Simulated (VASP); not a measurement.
# Tb (Im-3m) in VASP: single point with revPBE+D3(BJ)

Aim: the single point of Tb with revPBE+D3(BJ).

All numbers are computed with VASP 6.6.1; they aren't measurements. Logs are shortened: lines on timing, memory, paths and dates and some standing lists are left out, and cuts for length are marked.

## Step 1: The cell of the first run

It takes space group Im-3m (No. 229, cubic). Conventional cell: a = 4.020 Å, b = 4.020 Å, c = 4.020 Å, α = 90.00°, β = 90.00°, γ = 90.00°. Tb (site symmetry m-3m) has 14 Tb at 3.48 to 4.02 Å within 4.6 Å.

This isn't the form of Tb at room conditions, which is hcp.

## Step 2: Single point, revPBE+D3(BJ), collinear spin, zero start

The input, POSCAR:

```
Tb
1.0
   -2.0100000000      2.0100000000      2.0100000000
    2.0100000000     -2.0100000000      2.0100000000
    2.0100000000      2.0100000000     -2.0100000000
Tb
1
Direct
    0.0000000000      0.0000000000      0.0000000000
```

The input, INCAR.step1:

```
ALGO = Normal ; EDIFF = 1E-6
ENCUT = 400 ; GGA = RE
GGA_COMPAT = F ; ISIF = 2
ISMEAR = -1 ; ISPIN = 2
IVDW = 12 ; LASPH = T
LCHARG = T ; LMAXMIX = 6
LORBIT = 11 ; LREAL = F
LWAVE = F ; MAGMOM = 0
NBANDS = 14 ; NEDOS = 2001
NELM = 200 ; PREC = Accurate
SIGMA = 0.1
```

The input, KPOINTS.step1:

```
k-points
0
Gamma
  9 9 9
```

The input, INCAR.step2:

```
ALGO = Normal ; EDIFF = 1E-6
ENCUT = 400 ; GGA = RE
GGA_COMPAT = F ; ICHARG = 11
ISIF = 2 ; ISMEAR = -5
ISPIN = 2 ; IVDW = 12
LASPH = T ; LCHARG = F
LMAXMIX = 6 ; LORBIT = 10
LREAL = F ; LWAVE = F
MAGMOM = 0 ; NBANDS = 14
NEDOS = 2001 ; NELM = 200
PREC = Accurate ; SIGMA = 0.1
```

The input, KPOINTS.step2:

```
k-points
0
Gamma
  14 14 14
```

Potentials or basis: VASP PAW PBE potentials, release 64 (Tb_3), 4f in core.

Command:

```bash
cat potpaw_PBE.64/Tb_3/POTCAR > POTCAR
cp INCAR.step1 INCAR
cp KPOINTS.step1 KPOINTS
mpirun -np 1 vasp_std > vasp.out
cp INCAR.step2 INCAR
cp KPOINTS.step2 KPOINTS
mpirun -np 1 vasp_std > vasp.out
```

OUTCAR:

```text
EDIFF = 1E-6
   ENCUT = 400
   GGA = RE
   ICHARG = 11
   ISIF = 2
   ISMEAR = -5
   ISPIN = 2
   IVDW = 12
   LASPH = T
   LORBIT = 10
   LREAL = F
   NELM = 200
   PREC = Accurate
 IVDW          = 12

 ion  position               nearest neighbor table
   1  0.000  0.000  0.000-

  LATTYP: Found a body centered cubic cell.
 ALAT       =     4.0200000000

  Lattice vectors:

 A1 = (  -2.0100000000,   2.0100000000,   2.0100000000)
 A2 = (   2.0100000000,  -2.0100000000,   2.0100000000)
 A3 = (   2.0100000000,   2.0100000000,  -2.0100000000)

Analysis of symmetry for initial positions (statically):
=====================================================================
 Subroutine PRICEL returns:
 Original cell was already a primitive cell.

 Routine SETGRP: Setting up the symmetry group for a
 body centered cubic supercell.

 Subroutine GETGRP returns: Found 48 space group operations
 (whereof 48 operations were pure point group operations)
 out of a pool of 48 trial point group operations.

The static configuration has the point symmetry O_h .

Analysis of symmetry for dynamics (positions and initial velocities):
=====================================================================
 Subroutine PRICEL returns:
 Original cell was already a primitive cell.

 Routine SETGRP: Setting up the symmetry group for a
 body centered cubic supercell.

 Subroutine GETGRP returns: Found 48 space group operations
 (whereof 48 operations were pure point group operations)
 out of a pool of 48 trial point group operations.

The dynamic configuration has the point symmetry O_h .

Analysis of structural, dynamic, and magnetic symmetry:
=====================================================================
 Subroutine PRICEL returns:
 Original cell was already a primitive cell.

 Routine SETGRP: Setting up the symmetry group for a
 body centered cubic supercell.

 Subroutine GETGRP returns: Found 48 space group operations
 (whereof 48 operations were pure point group operations)
 out of a pool of 48 trial point group operations.

The overall configuration has the point symmetry O_h .

 Subroutine INISYM returns: Found 48 space group operations
 (whereof 48 operations are pure point group operations),
 and found     1 'primitive' translations

----------------------------------------------------------------------------------------

                                     Primitive cell

  volume of cell :      32.4824

  direct lattice vectors                    reciprocal lattice vectors
    -2.010000000  2.010000000  2.010000000     0.000000000  0.248756219  0.248756219
     2.010000000 -2.010000000  2.010000000     0.248756219  0.000000000  0.248756219
     2.010000000  2.010000000 -2.010000000     0.248756219  0.248756219  0.000000000

  length of vectors
     3.481422123  3.481422123  3.481422123     0.351794419  0.351794419  0.351794419

  position of ions in fractional coordinates (direct lattice)
     0.000000000  0.000000000  0.000000000

  ion indices of the primitive-cell ions
   primitive index   ion index
                 1           1

----------------------------------------------------------------------------------------

 KPOINTS: k-points

Automatic generation of k-mesh.
 Grid dimensions read from file:
 generate k-points for:   14   14   14

 Generating k-lattice:

  Cartesian coordinates                     Fractional coordinates (reciprocal lattice)
     0.000000000  0.017768301  0.017768301     0.071428571  0.000000000  0.000000000
     0.017768301  0.000000000  0.017768301     0.000000000  0.071428571  0.000000000
     0.017768301  0.017768301  0.000000000     0.000000000  0.000000000  0.071428571

  Length of vectors
     0.025128173  0.025128173  0.025128173

  Shift w.r.t. Gamma in fractional coordinates (k-lattice)
     0.000000000  0.000000000  0.000000000

 TETIRR: Found   3105 inequivalent tetrahedra from    16464

 Subroutine IBZKPT returns following result:
 ===========================================

 Found    104 irreducible k-points:

 Following reciprocal coordinates:
            Coordinates               Weight
  0.000000  0.000000  0.000000      1.000000
  0.071429  0.000000  0.000000     12.000000
  0.142857  0.000000  0.000000     12.000000
  0.214286  0.000000  0.000000     12.000000
  0.285714  0.000000  0.000000     12.000000
  0.357143  0.000000  0.000000     12.000000
[... 16 lines left out ...]
  0.285714  0.285714  0.000000     24.000000
  0.357143  0.285714  0.000000     24.000000
 [... further k-points ...]
   k-points           NKPTS =    104   k-points in BZ     NKDIM =    104   number of bands    NBANDS=     14
   number of dos      NEDOS =   2001   number of ions     NIONS =      1
   total plane-waves  NPLWV =  13824
   dimension x,y,z NGX =    24 NGY =   24 NGZ =   24
   dimension x,y,z NGXF=    48 NGYF=   48 NGZF=   48
   ions per type =               1
   NGX,Y,Z   is equivalent  to a cutoff of  11.46, 11.46, 11.46 a.u.
   NGXF,Y,Z  is equivalent  to a cutoff of  22.92, 22.92, 22.92 a.u.
 SYSTEM =  unknown system
   PREC   = accura    normal or accurate (medium, high low for compatibility)
   ISTART =      0    job   : 0-new  1-cont  2-samecut
   ICHARG =     11    charge: 1-file 2-atom 10-const
   ISPIN  =      2    spin polarized calculation?
   LNONCOLLINEAR =      F non collinear calculations
   LSORBIT =      F    spin-orbit coupling
   LASPH  =      T    aspherical Exc in radial PAW
   ENCUT  =  400.0 eV  29.40 Ry    5.42 a.u.   5.68  5.68  5.68*2*pi/ulx,y,z
   NELM   =    200;   NELMIN=  2; NELMDL=  0     # of ELM steps
   EDIFF  = 0.1E-05   stopping-criterion for ELM
   LREAL  =      F    real-space projection
   EDIFFG = 0.1E-04   stopping-criterion for IOM
   NSW    =      0    number of steps for IOM
   IBRION =     -1    ionic relax: 0-MD 1-quasi-New 2-CG
   NFREE  =      0    steps in history (QN), initial steepest desc. (CG)
   ISIF   =      2    stress and relaxation
   ISYM   =      2    0-nonsym 1-usesym 2-fastsym
   POTIM  = 0.5000    time-step for ionic-motion
   TEBEG  =    0.0;   TEEND  =   0.0 temperature during run
   PSTRESS=    0.0 pullay stress
   NELECT =       9.0000    total number of electrons
   NUPDOWN=      -1.0000    fix difference up-down
   EMIN   =  10.00;   EMAX   =-10.00  energy-range for DOS
   EFERMI =   0.00;   METHOD = LEGACY
   ISMEAR =    -5;   SIGMA  =   0.10  broadening in eV -4-tet -1-fermi 0-gaus
   EFERMI_NEDOS =   21; number of points for ismear=-14 and -15
   IALGO  =     38    algorithm
   IMIX   =      4    mixing-type and parameters
     AMIX     =   0.40;   BMIX     =  1.00
     AMIX_MAG =   1.60;   BMIX_MAG =  1.00
  volume/ion in A,a.u.               =      32.48       219.20
  Fermi-wavevector in a.u.,A,eV,Ry     =   1.067267  2.016842 15.497827  1.139058
  Thomas-Fermi vector in A             =   2.202878
   LORBIT       =     10    0 simple, 1 ext, 2 COOP (PROOUT), +10 PAW based schemes
   GGA     = RE    functional components
   LHFCALC =     F    Hartree Fock is set to
   AEXX    =    0.0000 exact exchange contribution
   IVDW    =    12    specifies the selected vdW correction
   LEPSILON=     F    determine dielectric tensor
   LRPA    =     F    only Hartree local field effects (RPA)
 spin polarized calculation
 Fermi weights with tetrahedron method with Bloechl corrections
  energy-cutoff  :      400.00
  volume of cell :       32.48
 maximum number of plane-waves:       604

 number of electron       9.0000001 magnetization       0.0000005

 Free energy of the ion-electron system (eV)
  ---------------------------------------------------
  ext. energy  EPLUGINS =         0.00000000
  ---------------------------------------------------
  free energy    TOTEN  =        -4.13985820 eV

  energy without entropy =       -4.13985820  energy(sigma->0) =       -4.13985820

 E-fermi :   3.3953     XC(G=0):  -9.7090

 val. band max:        3.3894201376   @ k =  -0.3571   0.5000   0.0714
 cond. band min:       3.3590288679   @ k =   0.2143   0.1429   0.1429
 fundamental gap:     -0.0303912697
 Fermi energy:         3.3953171534

 spin component 1

 k-point     1 :       0.0000    0.0000    0.0000
  band No.  band energies     occupation
      1     -19.0577      1.00000
      2     -19.0577      1.00000
      3     -19.0577      1.00000
      4      -1.6494      1.00000
      5       5.0831      0.00000
      6       5.0831      0.00000
      7       5.0831      0.00000
      8       7.2309      0.00000
      9       7.2309      0.00000
     10      13.7287      0.00000
     11      13.7287      0.00000
     12      13.7287      0.00000
     13      14.1238      0.00000
     14      21.4920      0.00000

 k-point     2 :       0.0714    0.0000    0.0000
  band No.  band energies     occupation
      1     -19.0943      1.00000
      2     -19.0689      1.00000
      3     -19.0579      1.00000
      4      -1.5013      1.00000
      5       4.9714      0.00000
      6       5.0342      0.00000
      7       5.2305      0.00000
      8       7.0492      0.00000
      9       7.2265      0.00000
     10      13.8809      0.00000
     11      14.0104      0.00000
     12      14.1238      0.00000
     13      14.1816      0.00000
     14      20.0836      0.00000
[... 343 lines left out ...]
      1     -19.6094      1.00000
      2     -19.4262      1.00000
      3     -19.1394      1.00000
      4       2.3159      1.00000
      5       3.1723      1.00822
      6       3.6575     -0.00651
      7       7.2398      0.00000
      8       7.7620      0.00000
      9      10.4623      0.00000
     10      11.0840      0.00000
     11      13.4357      0.00000
     12      14.1244      0.00000
     13      14.9295      0.00000
     14      18.0328      0.00000

 k-point    24 :       0.3571    0.2857    0.0000
  band No.  band energies     occupation
      1     -19.5828      1.00000
      2     -19.4775      1.00000
      3     -19.1431      1.00000
      4       2.4941      1.00000
      5       3.2753      0.99455
      6       3.4792      0.02717
      7       7.3909      0.00000
      8       7.7996      0.00000
      9       9.9403      0.00000
     10      11.7635      0.00000
     11      12.8261      0.00000
     12      14.1244      0.00000
     13      15.2647      0.00000
     14      18.4361      0.00000

 [... further k-points ...]

 spin component 2

 k-point     1 :       0.0000    0.0000    0.0000
  band No.  band energies     occupation
      1     -19.0577      1.00000
      2     -19.0577      1.00000
      3     -19.0577      1.00000
      4      -1.6494      1.00000
      5       5.0831      0.00000
      6       5.0831      0.00000
      7       5.0831      0.00000
      8       7.2309      0.00000
      9       7.2309      0.00000
     10      13.7287      0.00000
     11      13.7287      0.00000
     12      13.7287      0.00000
     13      14.1239      0.00000
     14      21.4920      0.00000

 k-point     2 :       0.0714    0.0000    0.0000
  band No.  band energies     occupation
      1     -19.0943      1.00000
      2     -19.0689      1.00000
      3     -19.0579      1.00000
      4      -1.5013      1.00000
      5       4.9714      0.00000
      6       5.0342      0.00000
      7       5.2305      0.00000
      8       7.0492      0.00000
      9       7.2265      0.00000
     10      13.8809      0.00000
     11      14.0104      0.00000
     12      14.1238      0.00000
     13      14.1815      0.00000
     14      20.0833      0.00000
[... 343 lines left out ...]
      1     -19.6094      1.00000
      2     -19.4262      1.00000
      3     -19.1394      1.00000
      4       2.3159      1.00000
      5       3.1723      1.00822
      6       3.6575     -0.00651
      7       7.2398      0.00000
      8       7.7620      0.00000
      9      10.4623      0.00000
     10      11.0840      0.00000
     11      13.4357      0.00000
     12      14.1245      0.00000
     13      14.9295      0.00000
     14      18.0328      0.00000

 k-point    24 :       0.3571    0.2857    0.0000
  band No.  band energies     occupation
      1     -19.5828      1.00000
      2     -19.4775      1.00000
      3     -19.1431      1.00000
      4       2.4941      1.00000
      5       3.2753      0.99455
      6       3.4792      0.02717
      7       7.3909      0.00000
      8       7.7995      0.00000
      9       9.9403      0.00000
     10      11.7634      0.00000
     11      12.8261      0.00000
     12      14.1244      0.00000
     13      15.2647      0.00000
     14      18.4300      0.00000

 [... further k-points ...]

------------------------ aborting loop because EDIFF is reached ----------------------------------------

 Edisp (eV)   -0.59705

 E8    (eV) :    -0.4593

  FORCE on cell =-STRESS in cart. coord.  units (eV):
  Direction    XX          YY          ZZ          XY          YZ          ZX
  --------------------------------------------------------------------------------------
  -------------------------------------------------------------------------------------
  Total      -0.43240    -0.43240    -0.43240     0.00000     0.00000     0.00000
  in kB     -21.32811   -21.32811   -21.32811     0.00000     0.00000     0.00000
  external pressure =      -21.33 kB  Pullay stress =        0.00 kB

 VOLUME and BASIS-vectors are now :
 -----------------------------------------------------------------------------
  energy-cutoff  :      400.00
  volume of cell :       32.48
      direct lattice vectors                 reciprocal lattice vectors
    -2.010000000  2.010000000  2.010000000     0.000000000  0.248756219  0.248756219
     2.010000000 -2.010000000  2.010000000     0.248756219  0.000000000  0.248756219
     2.010000000  2.010000000 -2.010000000     0.248756219  0.248756219  0.000000000

 POSITION                                       TOTAL-FORCE (eV/Angst)
 -----------------------------------------------------------------------------------
      0.00000      0.00000      0.00000         0.000000     -0.000000      0.000000
 -----------------------------------------------------------------------------------
    total drift:                               -0.000000     -0.000000     -0.000000

  FREE ENERGIE OF THE ION-ELECTRON SYSTEM (eV)
  ---------------------------------------------------
  free  energy   TOTEN  =        -4.7369069635 eV

  energy  without entropy=       -4.7369069635  energy(sigma->0) =       -4.73690696

 total charge

# of ion       s       p       d       tot
------------------------------------------
    1        0.390   6.296   1.090   7.777

 magnetization (x)

# of ion       s       p       d       tot
------------------------------------------
    1        0.000  -0.000  -0.000  -0.000
```

Run time: 69 s. Hardware: 1 thread of AMD EPYC 7R43 (Zen 3), shared host; peak memory 0.15 GiB.

What came out:

- Net moment: 0.00 μB per cell
- Valence electrons inside the program's atomic spheres: Tb 7.78
- Dispersion energy per atom: -0.597 eV

Caveat: the magnetic or orbital state may not be the lowest; no moment was typed at the start, so none could form; the PAW data sets were made with another functional, which shifts forces and pressure a little; spin-orbit coupling is left out, which moves the levels of the heavy elements; the 4f electrons are frozen in the core, so they carry no moment and show no levels.
